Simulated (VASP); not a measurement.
CSO: single point with r2SCAN

Crystal: CSO.

```
C S O
1.0
     3.29399    1.90179    2.02352
    -3.29399    1.90179    2.02352
     0.00000   -3.80357    2.02352
C S O
1 1 1
Direct
  0.79770 0.79770 0.79770
  0.54100 0.54100 0.54100
  0.99149 0.99149 0.99149
```

The cell comes from a database or a generator and needn't be the stable form of this composition.

```
Program             : VASP 6.6.1
Task                : single point
Functional          : r2SCAN
Potentials or basis : VASP PAW PBE potentials, release 64 (C, S, O)
Cutoff              : 520 eV
k mesh              : 6 × 6 × 6
Occupations         : gaussian, width 0.1 eV
Spin                : no spin polarisation
```

```
Pressure               : -1.5 GPa
Largest force          : 0.843 eV/Å
Band gap on the k mesh : 5.37 eV, indirect (least direct gap 5.51 eV)
```

Forces in eV/Å, atoms in the order of the input:
```
C    0.000  0.000  0.490
S    0.000  0.000  0.353
O    0.000  0.000 -0.843
```

Stress tensor (GPa, compression positive):
```
-0.38  0.00  0.00
 0.00 -0.38  0.00
 0.00  0.00 -3.70
```

Levels at points of the mesh, in eV from the valence-band top:
```csv
k point,band 6,band 7,band 8,band 9,band 10,band 11
"(0.00, 0.00, 0.00)",-4.24,-0.14,-0.14,5.39,5.39,6.26
"(0.50, 0.00, 0.00)",-4.26,-0.43,0.00,5.51,5.97,8.70
"(0.50, 0.50, 0.00)",-4.28,-0.18,-0.15,5.41,5.76,7.66
"(0.50, 0.50, 0.50)",-4.58,-0.49,-0.49,6.16,6.16,8.18
```

Wall time 46 s on 1 thread of Intel(R) Xeon(R) 6975P-C (Granite Rapids), on a shared host, peak memory 0.19 GiB.

Caveat: the standard files for N, O and F lose accuracy on very short bonds; the PAW data sets were made with another functional, which shifts forces and pressure a little. A k mesh can miss the band edges.
